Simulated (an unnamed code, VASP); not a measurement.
# AlN in two plane-wave programs

One calculation is typed for both programs; each brings its own data sets. How far apart do they land? The cell is taken from a series of runs on this material, whose earlier steps may have relaxed, scaled, displaced or heated it; both programs get it as it stands.

Calculated with the unnamed code; plane waves, with VASP 6.6.1 beside it; LDA.

### Step 1. Starting point

Symmetry: Fm-3m, No. 225, cubic system. Conventional cell: a = 4.004 Å, b = 4.004 Å, c = 4.004 Å, α = 90.00°, β = 90.00°, γ = 90.00°. Nearest to Al lie 6 N at 2.00 Å. N has 6 Al at 2.00 Å nearest. Farther neighbours and most contacts between anions are not listed.

Coordinates:

```xyz
2
Lattice="-2.0019 0.0000 2.0019 0.0000 2.0019 2.0019 -2.0019 2.0019 0.0000" Properties=species:S:1:pos:R:3 pbc="T T T"
Al   -2.0019    2.0019    2.0019
N     0.0000    0.0000    0.0000
```

### Step 2. VASP: elastic constants, LDA

Elastic constants are differences of stresses under small strains, so they test the stress and the mesh.

Lines of VASP's logs that name or quote its potential files are left out.

INCAR reads:

```
SYSTEM = AlN
PREC = Accurate
ENCUT = 600
EDIFF = 1E-08
NELM = 120
ISMEAR = 0
SIGMA = 0.01
LREAL = .FALSE.
ALGO = Normal
GGA = CA
NBANDS = 10
LORBIT = 11
LWAVE = .FALSE.
LCHARG = .FALSE.
ISIF = 3
IBRION = 6
NFREE = 2
POTIM = 0.015
NSW = 1
LASPH = .TRUE.
GGA_COMPAT = .FALSE.
EFERMI = MIDGAP
```

POSCAR reads:

```
AlN
1.0
   -2.0018546112      0.0000000000      2.0018546112
    0.0000000000      2.0018546112      2.0018546112
   -2.0018546112      2.0018546112      0.0000000000
Al N
1 1
Direct
    0.5000000000      0.5000000000      0.5000000000
    0.0000000000      0.0000000000      0.0000000000
```

KPOINTS reads:

```
Automatic mesh
0
Gamma
8 8 8
0 0 0
```

PAW data sets: Al and N (LDA family, release 64).

Command:

```sh
$ mpirun -np 1 vasp_std
```

Output:

```text
[banner, memory and clock lines left out]
running    1 mpi-ranks, on    1 nodes
 distrk:  each k-point on    1 cores,    1 groups
 distr:  one band on    1 cores,    1 groups

 POSCAR found type information on POSCAR AlN
 POSCAR found :  2 types and       2 ions
 LDA part: xc-table for (Slater(with rela. corr.)+CA(PZ))
 , standard interpolation
 POSCAR, INCAR and KPOINTS ok, starting setup
 FFT: planning ... GRIDC
 FFT: planning ... GRID_SOFT
 FFT: planning ... GRID
 WAVECAR not read
 entering main loop
       N       E                     dE             d eps       ncg     rms          rms(c)
DAV:   1     0.678572071960E+01    0.67857E+01   -0.47063E+03   580   0.847E+02
DAV:   2    -0.176068686462E+02   -0.24393E+02   -0.22088E+02   754   0.124E+02
DAV:   3    -0.181367296761E+02   -0.52986E+00   -0.52889E+00   692   0.164E+01
DAV:   4    -0.181380025022E+02   -0.12728E-02   -0.12728E-02   658   0.940E-01
DAV:   5    -0.181380091543E+02   -0.66521E-05   -0.66520E-05   670   0.685E-02    0.779E+00
DAV:   6    -0.162891547307E+02    0.18489E+01   -0.83994E+00   598   0.164E+01    0.281E+00
DAV:   7    -0.162493639726E+02    0.39791E-01   -0.12689E-01   658   0.280E+00    0.171E+00
DAV:   8    -0.162301850813E+02    0.19179E-01   -0.12693E-02   590   0.113E+00    0.238E-01
DAV:   9    -0.162301156688E+02    0.69412E-04   -0.41191E-04   662   0.126E-01    0.145E-01
DAV:  10    -0.162301166003E+02   -0.93148E-06   -0.13120E-05   622   0.306E-02    0.207E-02
DAV:  11    -0.162301164068E+02    0.19352E-06   -0.22258E-07   700   0.440E-03    0.448E-03
DAV:  12    -0.162301164010E+02    0.58105E-08   -0.20218E-08   602   0.100E-03
   1 F= -.16230116E+02 E0= -.16230116E+02  d E =0.000000E+00
[... from here on, the cycles between the ionic steps are left out ...]
   2 F= -.16227887E+02 E0= -.16227887E+02  d E =0.000000E+00
   3 F= -.16221011E+02 E0= -.16221011E+02  d E =0.000000E+00
   4 F= -.16227887E+02 E0= -.16227887E+02  d E =0.000000E+00
   8 F= -.16226421E+02 E0= -.16226421E+02  d E =0.000000E+00
   9 F= -.16226421E+02 E0= -.16226421E+02  d E =0.000000E+00
  10 F= -.16226421E+02 E0= -.16226421E+02  d E =0.000000E+00
  11 F= -.16226421E+02 E0= -.16226421E+02  d E =0.000000E+00
  12 F= -.16226421E+02 E0= -.16226421E+02  d E =0.000000E+00
  13 F= -.16226421E+02 E0= -.16226421E+02  d E =0.000000E+00
  14 F= -.16229195E+02 E0= -.16229195E+02  d E =0.000000E+00
  15 F= -.16229195E+02 E0= -.16229195E+02  d E =0.000000E+00
  16 F= -.16229195E+02 E0= -.16229195E+02  d E =0.000000E+00
 Finite differences progress:
  Degree of freedom:   8/  8
  Displacement:        1/  2
  Total:              15/ 16
 bond charge predicted
       N       E                     dE             d eps       ncg     rms          rms(c)
DAV:   1    -0.162314772804E+02   -0.22824E-02   -0.30485E+00  1180   0.132E+01    0.294E-01
DAV:   2    -0.162301075462E+02    0.13697E-02   -0.16587E-02  1318   0.122E+00    0.140E-01
DAV:   3    -0.162291928786E+02    0.91467E-03   -0.29050E-03  1354   0.399E-01    0.337E-02
DAV:   4    -0.162292000345E+02   -0.71560E-05   -0.13756E-04  1286   0.985E-02    0.248E-02
DAV:   5    -0.162291950825E+02    0.49521E-05   -0.68191E-06  1348   0.208E-02    0.558E-03
DAV:   6    -0.162291949301E+02    0.15241E-06   -0.94787E-07  1312   0.782E-03    0.327E-03
DAV:   7    -0.162291949173E+02    0.12718E-07   -0.36975E-08  1222   0.167E-03    0.433E-04
DAV:   8    -0.162291949163E+02    0.99925E-09   -0.60629E-09   654   0.584E-04
  17 F= -.16229195E+02 E0= -.16229195E+02  d E =0.000000E+00
 Finite differences progress:
  Degree of freedom:   8/  8
  Displacement:        2/  2
  Total:              16/ 16
```

Parts of OUTCAR (step 2):

```text
ion  position               nearest neighbor table
   1  0.500  0.500  0.500-   2 2.00   2 2.00   2 2.00   2 2.00   2 2.00   2 2.00
   2  0.000  0.000  0.000-   1 2.00   1 2.00   1 2.00   1 2.00   1 2.00   1 2.00

  LATTYP: Found a face centered cubic cell.
 ALAT       =     4.0037092224

 Subroutine GETGRP returns: Found 48 space group operations
 (whereof 48 operations were pure point group operations)

The static configuration has the point symmetry O_h .

 Found     29 irreducible k-points:

   k-points           NKPTS =     29   k-points in BZ     NKDIM =     29   number of bands    NBANDS=     10

   dimension x,y,z NGX =    24 NGY =   24 NGZ =   24
   dimension x,y,z NGXF=    48 NGYF=   48 NGZF=   48

   ENCUT  =  600.0 eV  44.10 Ry    6.64 a.u.   5.65  5.65  5.65*2*pi/ulx,y,z

   NELECT =       8.0000    total number of electrons

 k-points in reciprocal lattice and weights: Automatic mesh
   0.00000000  0.00000000  0.00000000       0.002
   0.12500000  0.00000000  0.00000000       0.016
   0.25000000  0.00000000  0.00000000       0.016
   0.37500000  0.00000000  0.00000000       0.016
   0.50000000  0.00000000  0.00000000       0.008
   0.12500000  0.12500000  0.00000000       0.012
   0.25000000  0.12500000  0.00000000       0.047
   0.37500000  0.12500000  0.00000000       0.047
   0.50000000  0.12500000  0.00000000       0.047
[...]
-0.37500000  0.50000000  0.12500000       0.023
  -0.25000000  0.50000000  0.25000000       0.012

 average (electrostatic) potential at core
       1 -66.9816       2 -56.4984

 E-fermi :  12.4724

 k-point     1 :       0.0000    0.0000    0.0000
  band No.  band energies     occupation
      1      -7.5811      2.00000
      2      10.0984      2.00000
      3      10.0994      2.00000
      4      10.0994      2.00000
      5      16.3035      0.00000
      6      22.2135      0.00000
      7      22.2137      0.00000
      8      22.2137      0.00000
      9      27.5173      0.00000
    ...

 k-point     2 :       0.1250    0.0000    0.0000
  band No.  band energies     occupation
      1      -7.2493      2.00000
      2       8.6095      2.00000
      3       9.9025      2.00000
      4       9.9029      2.00000
      5      17.0941      0.00000
      6      21.0846      0.00000
      7      22.6553      0.00000
      8      22.6556      0.00000
      9      26.0472      0.00000
    ...

 k-point     3 :       0.2500    0.0000    0.0000
  band No.  band energies     occupation
      1      -6.3008      2.00000
      2       5.7107      2.00000
      3       9.4770      2.00000
      4       9.4773      2.00000
      5      17.2436      0.00000
      6      21.3892      0.00000
      7      22.4522      0.00000
      8      22.4537      0.00000
      9      26.3411      0.00000
    ...

  Total        0.2209451      0.2056436      0.2056436      0.0000000      0.0000000      0.0000000
  in kB       22.0631456     20.5351632     20.5351632      0.0000000      0.0000000      0.0000000
  external PRESSURE =      21.0444907 kB  Pullay stress =       0.0000000 kB

  energy-cutoff  :      600.00
  volume of cell :       16.04
      direct lattice vectors                 reciprocal lattice vectors
    -2.001854611  0.000000000  2.001854611    -0.249768388 -0.249768388  0.249768388
     0.000000000  2.001854611  2.001854611     0.249768388  0.249768388  0.249768388
    -2.001854611  2.001854611  0.000000000    -0.249768388  0.249768388 -0.249768388

 POSITION                                       TOTAL-FORCE (eV/Angst)
 -----------------------------------------------------------------------------------
     -2.00185      2.00185      2.00185        -0.123016      0.000000      0.000000
     -0.01500      0.00000      0.00000         0.123016      0.000000      0.000000
 -----------------------------------------------------------------------------------
    total drift:                                0.000018      0.000000      0.000000

  FREE ENERGIE OF THE ION-ELECTRON SYSTEM (eV)
  ---------------------------------------------------
  free  energy   TOTEN  =       -16.2291949163 eV

  energy  without entropy=      -16.2291949163  energy(sigma->0) =      -16.22919492

  SYMMETRIZED ELASTIC MODULI (kBar)
 Direction    XX          YY          ZZ          XY          YZ          ZX
 --------------------------------------------------------------------------------
 XX        5014.9661   1744.6388   1744.6388      0.0000     -0.0000      0.0000
 YY        1744.6388   5014.9661   1744.6388      0.0000     -0.0000     -0.0000
 ZZ        1744.6388   1744.6388   5014.9661      0.0000     -0.0000      0.0000
 XY           0.0000      0.0000      0.0000   3281.7254     -0.0000     -0.0000
 YZ          -0.0000     -0.0000     -0.0000     -0.0000   3281.7254      0.0000
 ZX           0.0000     -0.0000      0.0000     -0.0000      0.0000   3281.7254
 --------------------------------------------------------------------------------

 Eigenvectors and eigenvalues of the dynamical matrix
 ----------------------------------------------------

   1 f  =   14.744958 THz    92.645304 2PiTHz  491.838859 cm-1    60.980219 meV
             X         Y         Z           dx          dy          dz
     -2.001855  2.001855  2.001855     0.000000    0.000000   -0.584535
      0.000000  0.000000  0.000000     0.000000    0.000000    0.811368

   2 f  =   14.744958 THz    92.645304 2PiTHz  491.838859 cm-1    60.980219 meV
             X         Y         Z           dx          dy          dz
     -2.001855  2.001855  2.001855    -0.584535    0.000000    0.000000
      0.000000  0.000000  0.000000     0.811368   -0.000000    0.000000

   3 f  =   14.744958 THz    92.645304 2PiTHz  491.838859 cm-1    60.980219 meV
             X         Y         Z           dx          dy          dz
     -2.001855  2.001855  2.001855     0.000000    0.584535   -0.000000
      0.000000  0.000000  0.000000    -0.000000   -0.811368    0.000000

   4 f/i=    0.000676 THz     0.004247 2PiTHz    0.022548 cm-1     0.002796 meV
             X         Y         Z           dx          dy          dz
     -2.001855  2.001855  2.001855    -0.007733   -0.237586   -0.775765
      0.000000  0.000000  0.000000    -0.005571   -0.171164   -0.558885

   5 f/i=    0.000676 THz     0.004247 2PiTHz    0.022548 cm-1     0.002796 meV
             X         Y         Z           dx          dy          dz
     -2.001855  2.001855  2.001855    -0.706079   -0.380166    0.123468
      0.000000  0.000000  0.000000    -0.508681   -0.273884    0.088950

   6 f/i=    0.000676 THz     0.004247 2PiTHz    0.022548 cm-1     0.002796 meV
             X         Y         Z           dx          dy          dz
     -2.001855  2.001855  2.001855     0.399639   -0.676273    0.203132
      0.000000  0.000000  0.000000     0.287912   -0.487208    0.146343

 ELASTIC MODULI CONTR FROM IONIC RELAXATION (kBar)
 Direction    XX          YY          ZZ          XY          YZ          ZX
 --------------------------------------------------------------------------------
 XX           0.0000      0.0000      0.0000      0.0000      0.0000      0.0000
 YY           0.0000      0.0000      0.0000      0.0000      0.0000      0.0000
 ZZ           0.0000      0.0000      0.0000      0.0000      0.0000      0.0000
 XY           0.0000      0.0000      0.0000      0.0000      0.0000      0.0000
 YZ           0.0000      0.0000      0.0000      0.0000      0.0000      0.0000
 ZX           0.0000      0.0000      0.0000      0.0000      0.0000      0.0000
 --------------------------------------------------------------------------------

 TOTAL ELASTIC MODULI (kBar)
 Direction    XX          YY          ZZ          XY          YZ          ZX
 --------------------------------------------------------------------------------
 XX        5014.9661   1744.6388   1744.6388      0.0000     -0.0000      0.0000
 YY        1744.6388   5014.9661   1744.6388      0.0000     -0.0000     -0.0000
 ZZ        1744.6388   1744.6388   5014.9661      0.0000     -0.0000      0.0000
 XY           0.0000      0.0000      0.0000   3281.7254     -0.0000     -0.0000
 YZ          -0.0000     -0.0000     -0.0000     -0.0000   3281.7254      0.0000
 ZX           0.0000     -0.0000      0.0000     -0.0000      0.0000   3281.7254
 --------------------------------------------------------------------------------

 total charge
# of ion       s       p       d       tot
------------------------------------------
    1        0.328   0.432   0.000   0.759
    2        1.204   2.649   0.000   3.853
--------------------------------------------------
tot          1.532   3.081   0.000   4.613

[... 3 further parts left out ...]
```

CONTCAR:

```
AlN
   1.00000000000000
    -2.0018546112000002    0.0000000000000000    2.0018546112000002
     0.0000000000000000    2.0018546112000002    2.0018546112000002
    -2.0018546112000002    2.0018546112000002    0.0000000000000000
  Al              N
     1     1
Direct
     0.5000000000000000    0.5000000000000000    0.5000000000000000
     0.0037465258256214   -0.0037465258256214    0.0037465258256214
```

The last energy, forces, stress and levels in OUTCAR belong to the last displaced cell, not to the cell of POSCAR.

Levels, forces or a CONTCAR printed for this step are those of its last displaced cell, not of the structure at rest.

[end of part 1 of 2]

[Lines on the potential files, build, host, timing and source positions are cut from VASP's logs without a mark.]

[Logs are printed without paths, hosts, clocks, repeated set-up lines and the standing remarks that a program may print on its own settings, such as how far it seeks lower states.]

[Hosts, paths, dates, database ids (printed as entryN), source tags and the programs' standing remarks are cut or masked in the printed files.]

[VASP runs that did not converge can be left out without a line of their own.]
